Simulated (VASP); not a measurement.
# A single sheet of MoS2: what the settings do to the level below the vacuum, part 3 of 4

Wanted: the error that each setting leaves in the work function or ionisation potential of a single sheet of MoS2.

VASP 6.6.1, plane waves and PAW; the level of theory is named at each step.

So far. Step 9 (Another vacuum, vacuum width 24): Against the base run its depth below the vacuum changes by +0.00 eV and the energy by +0.1 meV an atom.

## Step 11: A lower cutoff, ENCUT 210

Level of this step: PBE, no spin polarisation; plane waves and PAW (S, Mo) (VASP).

A lower cutoff is cheaper, and the test is whether a potential difference survives it better than the total energy.

File INCAR:

```
SYSTEM = MoS2
PREC = Normal
ENCUT = 210
EDIFF = 1E-06
NELM = 120
ISMEAR = 0
SIGMA = 0.05
LREAL = .FALSE.
ALGO = Normal
GGA = PE
NBANDS = 15
LASPH = .TRUE.
LORBIT = 11
LWAVE = .FALSE.
LCHARG = .FALSE.
KPAR = 4
IDIPOL = 3
LDIPOL = .TRUE.
DIPOL = 0.5 0.5 0.5
LVHAR = .TRUE.
LVACPOTAV = .TRUE.
```

File POSCAR:

```
MoS2
1.0
    3.1600000000      0.0000000000      0.0000000000
   -1.5800000000      2.7366402760      0.0000000000
    0.0000000000      0.0000000000     18.0811500000
S Mo
2 1
Direct
    0.0000000000      0.0000000000      0.5852033750
    0.0000000000      0.0000000000      0.4147966250
    0.6666666670      0.3333333330      0.4998299330
```

File KPOINTS:

```
Automatic mesh
0
Gamma
9 9 1
0 0 0
```

The projector-augmented-wave data sets are S and Mo (PBE family, release 64).

Started as:

```bash
> mpirun -np 4 vasp_std
```

Log:

```text
[... set-up lines as in an earlier step ...]
 entering main loop
       N       E                     dE             d eps       ncg     rms          rms(c)
DAV:   1     0.720201615830E+02    0.72020E+02   -0.43866E+03   399   0.446E+02
DAV:   2    -0.170387007260E+02   -0.89059E+02   -0.85528E+02   557   0.139E+02
DAV:   3    -0.230983601880E+02   -0.60597E+01   -0.59886E+01   473   0.433E+01
DAV:   4    -0.231987853792E+02   -0.10043E+00   -0.10030E+00   437   0.627E+00
[...]
DAV:  20    -0.216936063332E+02   -0.44497E-05   -0.16882E-07   369   0.259E-03    0.258E-03
DAV:  21    -0.216936083496E+02   -0.20164E-05   -0.12766E-07   334   0.195E-03    0.169E-03
DAV:  22    -0.216936088302E+02   -0.48053E-06   -0.24765E-08   355   0.917E-04
 [... a notice as in an earlier step ...]

   1 F= -.21693609E+02 E0= -.21693609E+02  d E =-.613705E-14
```

The job ended after 4.4 s (4 MPI ranks of AMD EPYC 7R43, shared host; peak memory 0.41 GiB).

From OUTCAR (step 11):

```text
  Total       -0.4770056     -0.4770056     -0.0163655     -0.0000000      0.0000000     -0.0000000
  in kB       -4.8876855     -4.8876855     -0.1676909     -0.0000000      0.0000000     -0.0000000
  external PRESSURE =      -3.3143540 kB  Pullay stress =       0.0000000 kB

 POSITION                                       TOTAL-FORCE (eV/Angst)
 -----------------------------------------------------------------------------------
      0.00000      0.00000     10.58115        -0.000000     -0.000000      0.555078
      0.00000      0.00000      7.50000         0.000000     -0.000000     -0.655458
      1.58000      0.91221      9.03750         0.000000      0.000000      0.100380
 -----------------------------------------------------------------------------------
    total drift:                               -0.000052      0.000029      0.000761

  FREE ENERGIE OF THE ION-ELECTRON SYSTEM (eV)
  ---------------------------------------------------
  free  energy   TOTEN  =       -21.6936088302 eV

  energy  without entropy=      -21.6936088302  energy(sigma->0) =      -21.69360883

[... 1 part as in an earlier step ...]

[... 2 further parts left out ...]
[key lines of the parts left out:]
E-fermi :  -1.8793
```

This step gave:

```yaml
electronic_cycles: 22
free_energy_toten: -21.69 eV
fermi_energy: -1.879 eV
dipole_moment: 0, 0, -2.42e-4 e·Å
vacuum_levels: 3.764, 3.769 eV
ionisation_potentials_of_the_upper_and_lower_face: 5.892, 5.897 eV
electron_affinities_of_the_upper_and_lower_face: 4.218, 4.223 eV
highest_filled_level_below_the_vacuum: 5.892 eV
gap_on_the_k_mesh: 1.674 eV
least_direct_gap_on_the_k_mesh: 1.712 eV
```

Against the base run its depth below the vacuum changes by -0.02 eV and the energy by +26.7 meV an atom.

## Step 12: A lower cutoff, ENCUT 280

INCAR, as its differences from that of step 11:

```diff
@@ -2,3 +2,3 @@
 PREC = Normal
-ENCUT = 210
+ENCUT = 280
 EDIFF = 1E-06
```

POSCAR is that of step 11.

KPOINTS is that of step 11.

Started as:

```bash
> mpirun -np 4 vasp_std
```

Log:

```text
[... set-up lines as in an earlier step ...]
 entering main loop
       N       E                     dE             d eps       ncg     rms          rms(c)
DAV:   1     0.899317592081E+02    0.89932E+02   -0.50107E+03   368   0.566E+02
DAV:   2    -0.142886975374E+02   -0.10422E+03   -0.98648E+02   539   0.156E+02
DAV:   3    -0.230927188895E+02   -0.88040E+01   -0.87193E+01   472   0.542E+01
DAV:   4    -0.232796697218E+02   -0.18695E+00   -0.18667E+00   467   0.867E+00
[...]
DAV:  21    -0.217527674739E+02   -0.61340E-05   -0.27417E-07   327   0.271E-03    0.854E-04
DAV:  22    -0.217527696350E+02   -0.21611E-05   -0.14707E-07   369   0.183E-03    0.976E-04
DAV:  23    -0.217527701447E+02   -0.50965E-06   -0.36464E-08   327   0.121E-03
 [... a notice as in an earlier step ...]

   1 F= -.21752770E+02 E0= -.21752770E+02  d E =-.343471E-11
```

It took 6 s on 4 MPI ranks; peak memory 0.43 GiB; 21 s of CPU time.

Parts of OUTCAR (step 12):

```text
  Total        1.1070762      1.1070762      1.6311140      0.0000000      0.0000000      0.0000000
  in kB       11.3437662     11.3437662     16.7133707      0.0000000      0.0000000      0.0000000
  external PRESSURE =      13.1336344 kB  Pullay stress =       0.0000000 kB

 POSITION                                       TOTAL-FORCE (eV/Angst)
 -----------------------------------------------------------------------------------
      0.00000      0.00000     10.58115        -0.000000     -0.000000      0.570694
      0.00000      0.00000      7.50000         0.000000     -0.000000     -0.671542
      1.58000      0.91221      9.03750        -0.000000      0.000000      0.100848
 -----------------------------------------------------------------------------------
    total drift:                                0.000002     -0.000001     -0.000085

  FREE ENERGIE OF THE ION-ELECTRON SYSTEM (eV)
  ---------------------------------------------------
  free  energy   TOTEN  =       -21.7527701447 eV

  energy  without entropy=      -21.7527701447  energy(sigma->0) =      -21.75277014

[... 1 part as in an earlier step ...]

[... 2 further parts left out ...]
[key lines of the parts left out:]
E-fermi :  -1.9159
```

This step gave:

```yaml
electronic_cycles: 23
free_energy_toten: -21.75 eV
fermi_energy: -1.916 eV
dipole_moment: 0, 0, -2.49e-4 e·Å
vacuum_levels: 3.785, 3.79 eV
ionisation_potentials_of_the_upper_and_lower_face: 5.915, 5.921 eV
electron_affinities_of_the_upper_and_lower_face: 4.244, 4.249 eV
highest_filled_level_below_the_vacuum: 5.915 eV
gap_on_the_k_mesh: 1.672 eV
least_direct_gap_on_the_k_mesh: 1.710 eV
```

Against the base run its depth below the vacuum changes by -0.00 eV and the energy by +7.0 meV an atom.

## Step 13: Another smearing width, SIGMA 0.02

The width trades sharpness at the Fermi level against the mesh needed.

INCAR, as its differences from that of step 12:

```diff
@@ -2,3 +2,3 @@
 PREC = Normal
-ENCUT = 280
+ENCUT = 350
 EDIFF = 1E-06
@@ -6,3 +6,3 @@
 ISMEAR = 0
-SIGMA = 0.05
+SIGMA = 0.02
 LREAL = .FALSE.
```

POSCAR is that of step 12.

KPOINTS is that of step 12.

Started as:

```bash
> mpirun -np 4 vasp_std
```

Log:

```text
[... set-up lines as in an earlier step ...]
 entering main loop
       N       E                     dE             d eps       ncg     rms          rms(c)
DAV:   1     0.112670312233E+03    0.11267E+03   -0.53995E+03   360   0.671E+02
DAV:   2    -0.122016768415E+02   -0.12487E+03   -0.11690E+03   587   0.168E+02
DAV:   3    -0.230894898891E+02   -0.10888E+02   -0.10760E+02   472   0.599E+01
DAV:   4    -0.232982121528E+02   -0.20872E+00   -0.20854E+00   473   0.974E+00
[... 2 cycles as in an earlier step ...]
DAV:   7    -0.219812906144E+02    0.16029E+00   -0.21520E+00   445   0.133E+01    0.748E+00
DAV:   8    -0.217768801257E+02    0.20441E+00   -0.31461E-01   444   0.508E+00    0.150E+00
[... 1 cycle as in an earlier step ...]
DAV:  10    -0.217737475217E+02    0.36084E-02   -0.10467E-02   486   0.841E-01    0.100E-01
DAV:  11    -0.217735402698E+02    0.20725E-03   -0.90280E-04   479   0.274E-01    0.668E-02
DAV:  12    -0.217734433080E+02    0.96962E-04   -0.12094E-04   486   0.730E-02    0.415E-02
DAV:  13    -0.217733472125E+02    0.96096E-04   -0.36478E-04   479   0.942E-02    0.606E-02
[...]
DAV:  17    -0.217735707939E+02   -0.19369E-04   -0.18400E-06   416   0.101E-02    0.770E-03
DAV:  18    -0.217736013318E+02   -0.30538E-04   -0.35745E-06   426   0.795E-03    0.291E-03
DAV:  19    -0.217736198412E+02   -0.18509E-04   -0.38689E-07   392   0.286E-03    0.177E-03
[... 1 cycle as in an earlier step ...]
DAV:  21    -0.217736491100E+02   -0.54027E-05   -0.25629E-07   355   0.266E-03    0.117E-03
DAV:  22    -0.217736500410E+02   -0.93099E-06   -0.57247E-08   348   0.117E-03
 [... a notice as in an earlier step ...]

   1 F= -.21773650E+02 E0= -.21773650E+02  d E =-.103502E-20
```

The job ended after 6 s (4 MPI ranks; peak memory 0.47 GiB; 21 s of CPU time).

OUTCAR, selected parts (step 13):

```text
  Total        1.3024420      1.3024420      1.8475759      0.0000000     -0.0000000      0.0000000
  in kB       13.3456004     13.3456004     18.9313694      0.0000000     -0.0000000      0.0000000
  external PRESSURE =      15.2075234 kB  Pullay stress =       0.0000000 kB

 POSITION                                       TOTAL-FORCE (eV/Angst)
 -----------------------------------------------------------------------------------
      0.00000      0.00000     10.58115        -0.000000     -0.000000      0.572212
      0.00000      0.00000      7.50000         0.000000     -0.000000     -0.673475
      1.58000      0.91221      9.03750        -0.000000      0.000000      0.101262
 -----------------------------------------------------------------------------------
    total drift:                                0.000007     -0.000004      0.000047

  FREE ENERGIE OF THE ION-ELECTRON SYSTEM (eV)
  ---------------------------------------------------
  free  energy   TOTEN  =       -21.7736500410 eV

  energy  without entropy=      -21.7736500410  energy(sigma->0) =      -21.77365004

[... 2 parts as in an earlier step ...]

[... 1 further part left out ...]
[key lines of the parts left out:]
E-fermi :  -2.0060
```

Numbers from this step:

| Item | Value |
| --- | --- |
| electronic cycles | 22 |
| free energy (TOTEN) | -21.77 eV |
| Fermi energy | -2.006 eV |
| dipole moment | 0, 0, -2.51e-4 e·Å |
| vacuum levels | 3.784, 3.789 eV |
| ionisation potentials of the upper and lower face | 5.916, 5.921 eV |
| electron affinities of the upper and lower face | 4.242, 4.247 eV |
| highest filled level below the vacuum | 5.916 eV |
| gap on the k-mesh | 1.674 eV |
| least direct gap on the k-mesh | 1.711 eV |

Against the base run its depth below the vacuum changes by +0.00 eV and the energy by +0.0 meV an atom.

## Step 14: Another smearing width, SIGMA 0.4

INCAR, as its differences from that of step 13:

```diff
@@ -6,3 +6,3 @@
 ISMEAR = 0
-SIGMA = 0.02
+SIGMA = 0.4
 LREAL = .FALSE.
```

POSCAR is that of step 13.

KPOINTS is that of step 13.

Started as:

```bash
> mpirun -np 4 vasp_std
```

Log:

```text
[... set-up lines as in an earlier step ...]
 entering main loop
       N       E                     dE             d eps       ncg     rms          rms(c)
DAV:   1     0.112579391665E+03    0.11258E+03   -0.53995E+03   360   0.671E+02
DAV:   2    -0.122017104314E+02   -0.12478E+03   -0.11690E+03   587   0.168E+02
DAV:   3    -0.230894976453E+02   -0.10888E+02   -0.10760E+02   472   0.599E+01
DAV:   4    -0.232982200430E+02   -0.20872E+00   -0.20854E+00   473   0.974E+00
[...]
DAV:  20    -0.217736611955E+02   -0.23836E-04   -0.16717E-06   396   0.486E-03    0.239E-03
DAV:  21    -0.217736666044E+02   -0.54089E-05   -0.25549E-07   348   0.267E-03    0.117E-03
DAV:  22    -0.217736675253E+02   -0.92090E-06   -0.57201E-08   355   0.117E-03
 [... a notice as in an earlier step ...]

   1 F= -.21773668E+02 E0= -.21773560E+02  d E =-.215556E-03
```

Run time: 6 s. Hardware: 4 MPI ranks; peak memory 0.47 GiB.

From OUTCAR (step 14):

```text
  Total        1.3032439      1.3032439      1.8468289      0.0000000      0.0000000      0.0000000
  in kB       13.3538176     13.3538176     18.9237153      0.0000000      0.0000000      0.0000000
  external PRESSURE =      15.2104502 kB  Pullay stress =       0.0000000 kB

 POSITION                                       TOTAL-FORCE (eV/Angst)
 -----------------------------------------------------------------------------------
      0.00000      0.00000     10.58115        -0.000000      0.000000      0.571974
      0.00000      0.00000      7.50000        -0.000000     -0.000000     -0.673225
      1.58000      0.91221      9.03750         0.000000      0.000000      0.101250
 -----------------------------------------------------------------------------------
    total drift:                                0.000007     -0.000004      0.000047

  FREE ENERGIE OF THE ION-ELECTRON SYSTEM (eV)
  ---------------------------------------------------
  free  energy   TOTEN  =       -21.7736675253 eV

  energy  without entropy=      -21.7734519691  energy(sigma->0) =      -21.77355975

[... 2 parts as in an earlier step ...]

[... 1 further part left out ...]
[key lines of the parts left out:]
E-fermi :  -1.2675
```

Numbers from this step:

| Property | Result |
| --- | --- |
| energy at zero smearing | -21.77 eV |
| Fermi energy | -1.268 eV |

Against the base run its depth below the vacuum changes by +0.00 eV and the energy by +0.0 meV an atom.

## Step 15: Another level, functional LDA, disp none

This step: LDA, no spin polarisation; plane waves and PAW (S, Mo) (VASP 6.6.1).

Beside the numerical settings stands the choice of exchange and correlation.

INCAR, as its differences from that of step 14:

```diff
@@ -6,6 +6,6 @@
 ISMEAR = 0
-SIGMA = 0.4
+SIGMA = 0.05
 LREAL = .FALSE.
 ALGO = Normal
-GGA = PE
+GGA = CA
 NBANDS = 15
```

POSCAR is that of step 14.

KPOINTS is that of step 14.

Started as:

```bash
> mpirun -np 4 vasp_std
```

Log:

```text
[banner, memory and clock lines left out]
running    4 mpi-ranks, on    1 nodes
 distrk:  each k-point on    1 cores,    4 groups
 distr:  one band on    1 cores,    1 groups

 POSCAR found type information on POSCAR S Mo
 POSCAR found :  2 types and       3 ions
|                                                                             |
|               ----> ADVICE to this user running VASP <----                  |
|                                                                             |
|     You enforced a specific xc type in the INCAR file but a different       |
|     [... a line on the potential file left out ...]
|     I HOPE YOU KNOW WHAT YOU ARE DOING!                                     |
|                                                                             |

 LDA part: xc-table for (Slater(with rela. corr.)+CA(PZ))
 , standard interpolation
 POSCAR, INCAR and KPOINTS ok, starting setup
 FFT: planning ... GRIDC
 FFT: planning ... GRID_SOFT
 FFT: planning ... GRID
 WAVECAR not read
 entering main loop
       N       E                     dE             d eps       ncg     rms          rms(c)
DAV:   1     0.110366011997E+03    0.11037E+03   -0.54038E+03   360   0.671E+02
DAV:   2    -0.147782359442E+02   -0.12514E+03   -0.11716E+03   579   0.169E+02
DAV:   3    -0.257522097049E+02   -0.10974E+02   -0.10842E+02   472   0.604E+01
DAV:   4    -0.259745496743E+02   -0.22234E+00   -0.22213E+00   480   0.100E+01
DAV:   5    -0.259804828983E+02   -0.59332E-02   -0.59325E-02   500   0.156E+00    0.271E+01
DAV:   6    -0.247753160614E+02    0.12052E+01   -0.45634E+00   423   0.161E+01    0.871E+00
DAV:   7    -0.246053762809E+02    0.16994E+00   -0.21466E+00   445   0.132E+01    0.750E+00
DAV:   8    -0.243944278018E+02    0.21095E+00   -0.30452E-01   444   0.505E+00    0.161E+00
DAV:   9    -0.243926879055E+02    0.17399E-02   -0.61701E-02   500   0.171E+00    0.576E-01
DAV:  10    -0.243899749792E+02    0.27129E-02   -0.95633E-03   486   0.822E-01    0.110E-01
DAV:  11    -0.243900860727E+02   -0.11109E-03   -0.81896E-04   458   0.265E-01    0.804E-02
DAV:  12    -0.243901995604E+02   -0.11349E-03   -0.15186E-04   472   0.960E-02    0.461E-02
DAV:  13    -0.243905081538E+02   -0.30859E-03   -0.31015E-04   430   0.847E-02    0.481E-02
DAV:  14    -0.243906125201E+02   -0.10437E-03   -0.23466E-05   430   0.393E-02    0.145E-02
DAV:  15    -0.243907561014E+02   -0.14358E-03   -0.23253E-05   430   0.223E-02    0.144E-02
DAV:  16    -0.243907924251E+02   -0.36324E-04   -0.13463E-05   458   0.210E-02    0.557E-03
DAV:  17    -0.243908154413E+02   -0.23016E-04   -0.16568E-06   424   0.785E-03    0.521E-03
DAV:  18    -0.243908461974E+02   -0.30756E-04   -0.47004E-06   449   0.726E-03    0.189E-03
DAV:  19    -0.243908651088E+02   -0.18911E-04   -0.46561E-07   378   0.270E-03    0.117E-03
DAV:  20    -0.243908852530E+02   -0.20144E-04   -0.12054E-06   389   0.356E-03    0.124E-03
DAV:  21    -0.243908888861E+02   -0.36331E-05   -0.10539E-07   348   0.140E-03    0.113E-03
DAV:  22    -0.243908906208E+02   -0.17346E-05   -0.75918E-08   362   0.118E-03    0.484E-04
DAV:  23    -0.243908910453E+02   -0.42451E-06   -0.17689E-08   334   0.627E-04
 [... a notice as in an earlier step ...]

   1 F= -.24390891E+02 E0= -.24390891E+02  d E =-.126507E-10
```

Elapsed: 4.6 s, on 4 MPI ranks; peak memory 0.43 GiB; 15 s of CPU time.

From OUTCAR (step 15):

```text
   NELECT =      18.0000    total number of electrons

 dipolmoment           0.000000      0.000000     -0.000269 electrons x Angstroem

 E-fermi :  -2.1575

 k-point     1 :       0.0000    0.0000    0.0000
  band No.  band energies     occupation
    ...
      5      -5.1101      2.00000
      6      -4.1183      2.00000
      7      -3.9263      2.00000
      8      -3.9263      2.00000
      9      -2.3645      2.00000
     10       0.5065      0.00000
     11       0.5065      0.00000
     12       0.8025      0.00000
     13       0.8025      0.00000
     14       3.2051      0.00000
    ...

  Total       -0.9598406     -0.9598406      0.2897806      0.0000000      0.0000000     -0.0000000
  in kB       -9.8351015     -9.8351015      2.9692657      0.0000000      0.0000000     -0.0000000
  external PRESSURE =      -5.5669791 kB  Pullay stress =       0.0000000 kB

 POSITION                                       TOTAL-FORCE (eV/Angst)
 -----------------------------------------------------------------------------------
      0.00000      0.00000     10.58115        -0.000000      0.000000      0.063704
      0.00000      0.00000      7.50000        -0.000000     -0.000000     -0.163455
      1.58000      0.91221      9.03750         0.000000     -0.000000      0.099750
 -----------------------------------------------------------------------------------
    total drift:                                0.000007     -0.000004      0.000063

  FREE ENERGIE OF THE ION-ELECTRON SYSTEM (eV)
  ---------------------------------------------------
  free  energy   TOTEN  =       -24.3908910453 eV

  energy  without entropy=      -24.3908910453  energy(sigma->0) =      -24.39089105

 vacuum level on the upper side and lower side of the slab         3.801         3.807

[... 8 parts as in an earlier step ...]

[... 9 further parts left out ...]
```

The PAW data sets were made with PBE, though LDA sets exist; this is a small mismatch.

Numbers from this step:

* electronic cycles: 23
* free energy (TOTEN): -24.39 eV
* Fermi energy: -2.158 eV
* dipole moment: 0, 0, -2.69e-4 e·Å
* vacuum levels: 3.801, 3.807 eV
* ionisation potentials of the upper and lower face: 6.166, 6.171 eV
* electron affinities of the upper and lower face: 4.493, 4.499 eV
* highest filled level below the vacuum: 6.166 eV
* gap on the k-mesh: 1.672 eV
* least direct gap on the k-mesh: 1.720 eV

Force by atom:

```csv
atom,x (eV/Å),y (eV/Å),z (eV/Å),size
S1,0.000,0.000,0.064,0.064
S2,0.000,0.000,-0.163,0.163
Mo3,0.000,0.000,0.100,0.100
```

Against the base run its depth below the vacuum changes by +0.25 eV.

(Part 3 of 4 ends here.)

[Lines on the potential files, build, host, timing and source positions are cut from VASP's logs without a mark.]

[Logs are printed without paths, hosts, clocks, repeated set-up lines and the standing remarks that a program may print on its own settings, such as how far it seeks lower states.]

[Hosts, paths, dates, database ids (printed as entryN), source tags and the programs' standing remarks are cut or masked in the printed files.]

[In band tables of VASP the shares of atoms and orbitals are scaled to a sum of 1 inside the atoms' spheres.]

[Runs that stopped without an error message from VASP are left out.]
